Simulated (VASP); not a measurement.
# CrRh (P-6m2) in VASP: notebook

CrRh is run at these levels: r2SCAN+D3(BJ); tasks: single point.

Everything below comes from runs of VASP 6.6.1. Logs are shortened: lines on timing, memory, paths and dates and some standing lists are left out, and cuts for length are marked.

## Step 1: The cell of the first run

Symmetry: P-6m2, No. 187, hexagonal system. Conventional cell: a = 2.561 Å, b = 2.561 Å, c = 4.043 Å, α = 90.00°, β = 90.00°, γ = 120.00°. Cr (site symmetry -6m2) has 6 Rh at 2.50 Å and 6 Cr at 2.56 Å within 3.3 Å. Within 3.3 Å of Rh (site symmetry -6m2) lie 6 Cr at 2.50 Å and 6 Rh at 2.56 Å.

## Step 2: Single point, r2SCAN+D3(BJ), collinear spin, ferromagnetic start

File POSCAR:

```
CrRh
1.0
    2.5614523668      0.0000000000      0.0000000000
   -1.2807261834      2.2182828175      0.0000000000
    0.0000000000      0.0000000000      4.0433699730
Cr Rh
1 1
Direct
    0.6666666667      0.3333333333      0.5000000000
    0.3333333333      0.6666666667      0.0000000000
```

File INCAR.step1:

```
SYSTEM = CrRh
PREC     = Accurate       ! precision mode
ENCUT    = 550            ! plane-wave cutoff, eV
ISMEAR   = 0              ! smearing method
SIGMA    = 0.1            ! smearing width, eV
LREAL    = .False.        ! projectors in reciprocal space
LASPH    = .True.         ! aspherical terms in the spheres
NELM     = 200            ! most SCF steps
ISPIN    = 2              ! spin polarisation
MAGMOM   = 3 0            ! initial moments
LMAXMIX  = 4              ! l up to which the mixer works
NBANDS   = 24             ! bands
GGA      = PE             ! functional
ALGO     = Normal         ! electronic algorithm
EDIFF    = 1E-5           ! SCF threshold, eV
LWAVE    = .True.         ! write WAVECAR
LCHARG   = .False.        ! write CHGCAR
GGA_COMPAT= .False.
```

File INCAR.step2:

```
SYSTEM = CrRh
PREC     = Accurate       ! precision mode
ENCUT    = 550            ! plane-wave cutoff, eV
EDIFF    = 1E-6           ! SCF threshold, eV
ISMEAR   = 0              ! smearing method
SIGMA    = 0.1            ! smearing width, eV
LREAL    = .False.        ! projectors in reciprocal space
LASPH    = .True.         ! aspherical terms in the spheres
NELM     = 200            ! most SCF steps
ALGO     = Normal         ! electronic algorithm
ISIF     = 2              ! what is computed and relaxed
LWAVE    = .False.        ! write WAVECAR
LCHARG   = .False.        ! write CHGCAR
ISPIN    = 2              ! spin polarisation
MAGMOM   = 3 0            ! initial moments
LORBIT   = 11             ! projections on sites
LMAXMIX  = 4              ! l up to which the mixer works
METAGGA  = R2SCAN         ! meta-GGA
LMIXTAU  = .True.       
IVDW     = 12             ! dispersion correction
VDW_S6   = 1.0          
VDW_S8   = 0.78981345   
VDW_A1   = 0.49484001   
VDW_A2   = 5.73083694   
NBANDS   = 24             ! bands
ISTART   = 1            
GGA_COMPAT= .False.
```

File KPOINTS:

```
Automatic mesh
0
Gamma
  12 12 7
  0 0 0
```

Potentials or basis: VASP PAW PBE potentials, release 64 (Cr_pv, Rh_pv).

The run is started by

```console
$ cat potpaw_PBE.64/Cr_pv/POTCAR potpaw_PBE.64/Rh_pv/POTCAR > POTCAR
$ cp INCAR.step1 INCAR
$ mpirun -np 1 vasp_std > vasp.out
$ cp INCAR.step2 INCAR
$ mpirun -np 1 vasp_std > vasp.out
```

OUTCAR:

```text
SYSTEM = CrRh
   PREC = Accurate
   ENCUT = 550
   EDIFF = 1E-6
   ISMEAR = 0
   LREAL = .False.
   LASPH = .True.
   NELM = 200
   ISIF = 2
   ISPIN = 2
   LORBIT = 11
   METAGGA = R2SCAN
   IVDW = 12
   ISTART = 1
 IVDW          = 12

 ion  position               nearest neighbor table
   1  0.667  0.333  0.500-   2 2.50   2 2.50   2 2.50   2 2.50   2 2.50   2 2.50
   2  0.333  0.667  0.000-   1 2.50   1 2.50   1 2.50   1 2.50   1 2.50   1 2.50

  LATTYP: Found a hexagonal cell.
 ALAT       =     2.5614523668
 C/A-ratio  =     1.5785458381

  Lattice vectors:

 A1 = (   2.5614523668,   0.0000000000,   0.0000000000)
 A2 = (  -1.2807261834,   2.2182828175,   0.0000000000)
 A3 = (   0.0000000000,   0.0000000000,   4.0433699730)

Analysis of symmetry for initial positions (statically):
=====================================================================
 Subroutine PRICEL returns:
 Original cell was already a primitive cell.

 Routine SETGRP: Setting up the symmetry group for a
 hexagonal supercell.

 Subroutine GETGRP returns: Found 12 space group operations
 (whereof 12 operations were pure point group operations)
 out of a pool of 24 trial point group operations.

The static configuration has the point symmetry D_3h.

Analysis of symmetry for dynamics (positions and initial velocities):
=====================================================================
 Subroutine PRICEL returns:
 Original cell was already a primitive cell.

 Routine SETGRP: Setting up the symmetry group for a
 hexagonal supercell.

 Subroutine GETGRP returns: Found 12 space group operations
 (whereof 12 operations were pure point group operations)
 out of a pool of 24 trial point group operations.

The dynamic configuration has the point symmetry D_3h.

Analysis of structural, dynamic, and magnetic symmetry:
=====================================================================
 Subroutine PRICEL returns:
 Original cell was already a primitive cell.

 Routine SETGRP: Setting up the symmetry group for a
 hexagonal supercell.

 Subroutine GETGRP returns: Found 12 space group operations
 (whereof 12 operations were pure point group operations)
 out of a pool of 24 trial point group operations.

The overall configuration has the point symmetry D_3h.

 Subroutine INISYM returns: Found 12 space group operations
 (whereof 12 operations are pure point group operations),
 and found     1 'primitive' translations

----------------------------------------------------------------------------------------

                                     Primitive cell

  volume of cell :      22.9745

  direct lattice vectors                    reciprocal lattice vectors
     2.561452367  0.000000000  0.000000000     0.390403512  0.225399573  0.000000000
    -1.280726183  2.218282818  0.000000000     0.000000000  0.450799146  0.000000000
     0.000000000  0.000000000  4.043369973     0.000000000  0.000000000  0.247318451

  length of vectors
     2.561452367  2.561452364  4.043369973     0.450799146  0.450799146  0.247318451

  position of ions in fractional coordinates (direct lattice)
     0.666666667  0.333333333  0.500000000
     0.333333333  0.666666667  0.000000000

  ion indices of the primitive-cell ions
   primitive index   ion index
                 1           1
                 2           2

----------------------------------------------------------------------------------------

 KPOINTS: Automatic mesh

Automatic generation of k-mesh.
 Grid dimensions read from file:
 generate k-points for:   12   12    7

 Generating k-lattice:

  Cartesian coordinates                     Fractional coordinates (reciprocal lattice)
     0.032533626  0.018783298  0.000000000     0.083333333 -0.000000000  0.000000000
     0.000000000  0.037566596  0.000000000     0.000000000  0.083333333  0.000000000
     0.000000000  0.000000000  0.035331207     0.000000000  0.000000000  0.142857143

  Length of vectors
     0.037566595  0.037566596  0.035331207

  Shift w.r.t. Gamma in fractional coordinates (k-lattice)
     0.000000000  0.000000000  0.000000000

 Subroutine IBZKPT returns following result:
 ===========================================

 Found     76 irreducible k-points:

 Following reciprocal coordinates:
            Coordinates               Weight
  0.000000  0.000000  0.000000      1.000000
  0.083333  0.000000  0.000000      6.000000
  0.166667 -0.000000  0.000000      6.000000
  0.250000  0.000000  0.000000      6.000000
  0.333333  0.000000  0.000000      6.000000
  0.416667  0.000000  0.000000      6.000000
[... 16 lines left out ...]
  0.250000  0.000000  0.142857     12.000000
  0.333333  0.000000  0.142857     12.000000
 [... further k-points ...]
   k-points           NKPTS =     76   k-points in BZ     NKDIM =     76   number of bands    NBANDS=     24
   number of dos      NEDOS =    301   number of ions     NIONS =      2
   total plane-waves  NPLWV =  12800
   dimension x,y,z NGX =    20 NGY =   20 NGZ =   32
   dimension x,y,z NGXF=    40 NGYF=   40 NGZF=   64
   ions per type =               1   1
   NGX,Y,Z   is equivalent  to a cutoff of  12.98, 12.98, 13.16 a.u.
   NGXF,Y,Z  is equivalent  to a cutoff of  25.96, 25.96, 26.31 a.u.
 SYSTEM =  CrRh
   PREC   = accura    normal or accurate (medium, high low for compatibility)
   ISTART =      1    job   : 0-new  1-cont  2-samecut
   ICHARG =      0    charge: 1-file 2-atom 10-const
   ISPIN  =      2    spin polarized calculation?
   LNONCOLLINEAR =      F non collinear calculations
   LSORBIT =      F    spin-orbit coupling
   LASPH  =      T    aspherical Exc in radial PAW
   ENCUT  =  550.0 eV  40.42 Ry    6.36 a.u.   4.90  4.90  7.73*2*pi/ulx,y,z
   NELM   =    200;   NELMIN=  2; NELMDL=  0     # of ELM steps
   EDIFF  = 0.1E-05   stopping-criterion for ELM
   LREAL  =      F    real-space projection
   EDIFFG = 0.1E-04   stopping-criterion for IOM
   NSW    =      0    number of steps for IOM
   IBRION =     -1    ionic relax: 0-MD 1-quasi-New 2-CG
   NFREE  =      0    steps in history (QN), initial steepest desc. (CG)
   ISIF   =      2    stress and relaxation
   ISYM   =      2    0-nonsym 1-usesym 2-fastsym
   POTIM  = 0.5000    time-step for ionic-motion
   TEBEG  =    0.0;   TEEND  =   0.0 temperature during run
   PSTRESS=    0.0 pullay stress
   NELECT =      27.0000    total number of electrons
   NUPDOWN=      -1.0000    fix difference up-down
   EMIN   =  10.00;   EMAX   =-10.00  energy-range for DOS
   EFERMI =   0.00;   METHOD = LEGACY
   ISMEAR =     0;   SIGMA  =   0.10  broadening in eV -4-tet -1-fermi 0-gaus
   EFERMI_NEDOS =   21; number of points for ismear=-14 and -15
   IALGO  =     38    algorithm
   IMIX   =      4    mixing-type and parameters
     AMIX     =   0.40;   BMIX     =  1.00
     AMIX_MAG =   1.60;   BMIX_MAG =  1.00
  volume/ion in A,a.u.               =      11.49        77.52
  Fermi-wavevector in a.u.,A,eV,Ry     =   1.727616  3.264721 40.608720  2.984657
  Thomas-Fermi vector in A             =   2.802706
   LORBIT       =     11    0 simple, 1 ext, 2 COOP (PROOUT), +10 PAW based schemes
   METAGGA = R2SCAN    functional components
   LHFCALC =     F    Hartree Fock is set to
   AEXX    =    0.0000 exact exchange contribution
   IVDW    =    12    specifies the selected vdW correction
   LEPSILON=     F    determine dielectric tensor
   LRPA    =     F    only Hartree local field effects (RPA)
 spin polarized calculation
 Gauss-broadening in eV      SIGMA  =   0.10
  energy-cutoff  :      550.00
  volume of cell :       22.97
 maximum number of plane-waves:       699
 NGX is ok and might be reduce to    20
   NGX =  9   NGY =  9   NGZ = 15

 number of electron      26.9999995 magnetization      -0.0000253

 Free energy of the ion-electron system (eV)
  ---------------------------------------------------
  ext. energy  EPLUGINS =         0.00000000
  ---------------------------------------------------
  free energy    TOTEN  =       -38.69831338 eV

  energy without entropy =      -38.68897795  energy(sigma->0) =      -38.69364567

 E-fermi :  13.0728     XC(G=0): -15.8140

 val. band max:       13.0705047539   @ k =   0.3333   0.1667   0.4286
 cond. band min:      13.0773205188   @ k =   0.1667   0.0833   0.1429
 fundamental gap:      0.0068157649
 Fermi energy:        13.0728287892

 spin component 1

 k-point     1 :       0.0000    0.0000    0.0000
  band No.  band energies     occupation
      1     -35.6877      1.00000
      2     -35.0453      1.00000
      3     -35.0453      1.00000
      4     -31.5848      1.00000
      5     -31.1528      1.00000
      6     -31.1528      1.00000
[... 16 lines left out ...]
     23      34.4848      0.00000
     24      35.2881      0.00000
[... 598 lines left out ...]
      2     -35.5173      1.00000
      3     -35.2220      1.00000
      4     -31.6645      1.00000
      5     -31.5828      1.00000
      6     -31.2680      1.00000
[... 16 lines left out ...]
     23      30.7761      0.00000
     24      30.8058      0.00000

 [... further k-points ...]

 spin component 2

 k-point     1 :       0.0000    0.0000    0.0000
  band No.  band energies     occupation
      1     -35.6877      1.00000
      2     -35.0453      1.00000
      3     -35.0453      1.00000
      4     -31.5848      1.00000
      5     -31.1529      1.00000
      6     -31.1529      1.00000
[... 16 lines left out ...]
     23      34.4848      0.00000
     24      35.2881      0.00000
[... 598 lines left out ...]
      2     -35.5173      1.00000
      3     -35.2220      1.00000
      4     -31.6646      1.00000
      5     -31.5828      1.00000
      6     -31.2681      1.00000
[... 16 lines left out ...]
     23      30.7761      0.00000
     24      30.8058      0.00000

 [... further k-points ...]

------------------------ aborting loop because EDIFF is reached ----------------------------------------

 Edisp (eV)   -0.59189

 E8    (eV) :    -0.2086

  FORCE on cell =-STRESS in cart. coord.  units (eV):
  Direction    XX          YY          ZZ          XY          YZ          ZX
  --------------------------------------------------------------------------------------
  -------------------------------------------------------------------------------------
  Total       4.15295     4.15295     4.32957     0.00000     0.00000     0.00000
  in kB     289.61477   289.61477   301.93182     0.00000     0.00000     0.00000
  external pressure =      293.72 kB  Pullay stress =        0.00 kB

 VOLUME and BASIS-vectors are now :
 -----------------------------------------------------------------------------
  energy-cutoff  :      550.00
  volume of cell :       22.97
      direct lattice vectors                 reciprocal lattice vectors
     2.561452367  0.000000000  0.000000000     0.390403512  0.225399573  0.000000000
    -1.280726183  2.218282818  0.000000000     0.000000000  0.450799146  0.000000000
     0.000000000  0.000000000  4.043369973     0.000000000  0.000000000  0.247318451

 POSITION                                       TOTAL-FORCE (eV/Angst)
 -----------------------------------------------------------------------------------
      1.28073      0.73943      2.02168         0.000000      0.000000      0.000000
     -0.00000      1.47886      0.00000        -0.000000     -0.000000      0.000000
 -----------------------------------------------------------------------------------
    total drift:                               -0.000000      0.000000      0.000000

  FREE ENERGIE OF THE ION-ELECTRON SYSTEM (eV)
  ---------------------------------------------------
  free  energy   TOTEN  =       -39.2902036399 eV

  energy  without entropy=      -39.2808682193  energy(sigma->0) =      -39.28553593

 total charge

# of ion       s       p       d       tot
------------------------------------------
    1        0.680   6.406   4.240  11.326
    2        0.523   6.442   7.233  14.198
--------------------------------------------------
tot          1.203  12.848  11.473  25.524

 magnetization (x)

# of ion       s       p       d       tot
------------------------------------------
    1       -0.000  -0.000  -0.000  -0.000
    2        0.000  -0.000   0.000   0.000
--------------------------------------------------
tot         -0.000  -0.000  -0.000  -0.000
```

Wall time 4.3 min (1 thread of Intel Xeon Platinum 8488C (Sapphire Rapids), shared host); peak memory 0.21 GiB.

What came out:

| Item | Value |
| --- | --- |
| Free energy | -39.2902 eV |
| Pressure | 29.4 GPa |
| Net moment | 0.00 μB per cell |
| Valence electrons inside the program's atomic spheres | Cr 11.33; Rh 14.20 |
| Dispersion energy per atom | -0.296 eV |

Caveat: the cell stands under pressure; the PAW data sets were made with another functional, which shifts forces and pressure a little.

(Continued in part 2 of 2.)
